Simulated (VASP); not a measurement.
The cell holds one Rh (fcc) (110) slab, with vacuum along c, ions free to move until forces fall under 0.03 eV/Å, no reconstruction beyond this cell, dipole correction on.

Data:

```
Rh
1.0
    2.70805     0.00000     0.00000
    0.00000     3.82976     0.00000
    0.00000     0.00000    31.36580
Rh
12
Direct
  0.00000   0.00000   0.26567
  0.50000   0.50000   0.30389
  0.00000   0.00000   0.34858
  0.50000   0.50000   0.39205
  0.00000   0.00000   0.43471
  0.50000   0.50000   0.47783
  0.00000   0.00000   0.52217
  0.50000   0.50000   0.56529
  0.00000   0.00000   0.60795
  0.50000   0.50000   0.65142
  0.00000   0.00000   0.69611
  0.50000   0.50000   0.73433
```

The numbers are results of PBE GGA, VASP's PBE PAW potentials (set 64) (plane waves; VASP 6.6.1), not measurements. Settings: 400 eV cut-off, 10×7×1 Γ-centred mesh, first-order Methfessel-Paxton smearing of 0.10 eV, potentials Rh_pv.

Slab and bulk use different k-meshes, so the surface energy is good to a few per cent at best.

Q: Predict its surface energy, work function, band gap (on the k-mesh).

A: 
```
Item                                                        Result
------------------------  ----------------------------------------
surface energy                                          2.38 J/m^2
work function                                              4.55 eV
band gap (on the k-mesh)  none (metal, semimetal or under 0.01 eV)
```

Measured: work function 4.86 eV (computed value off by -0.31 eV), as given by Abhirup Patra et al., Proceedings of the National Academy of Sciences (2017), arXiv:1702.08515.

The cell is a thin slab with vacuum, built from Rh (fcc): (110) face.
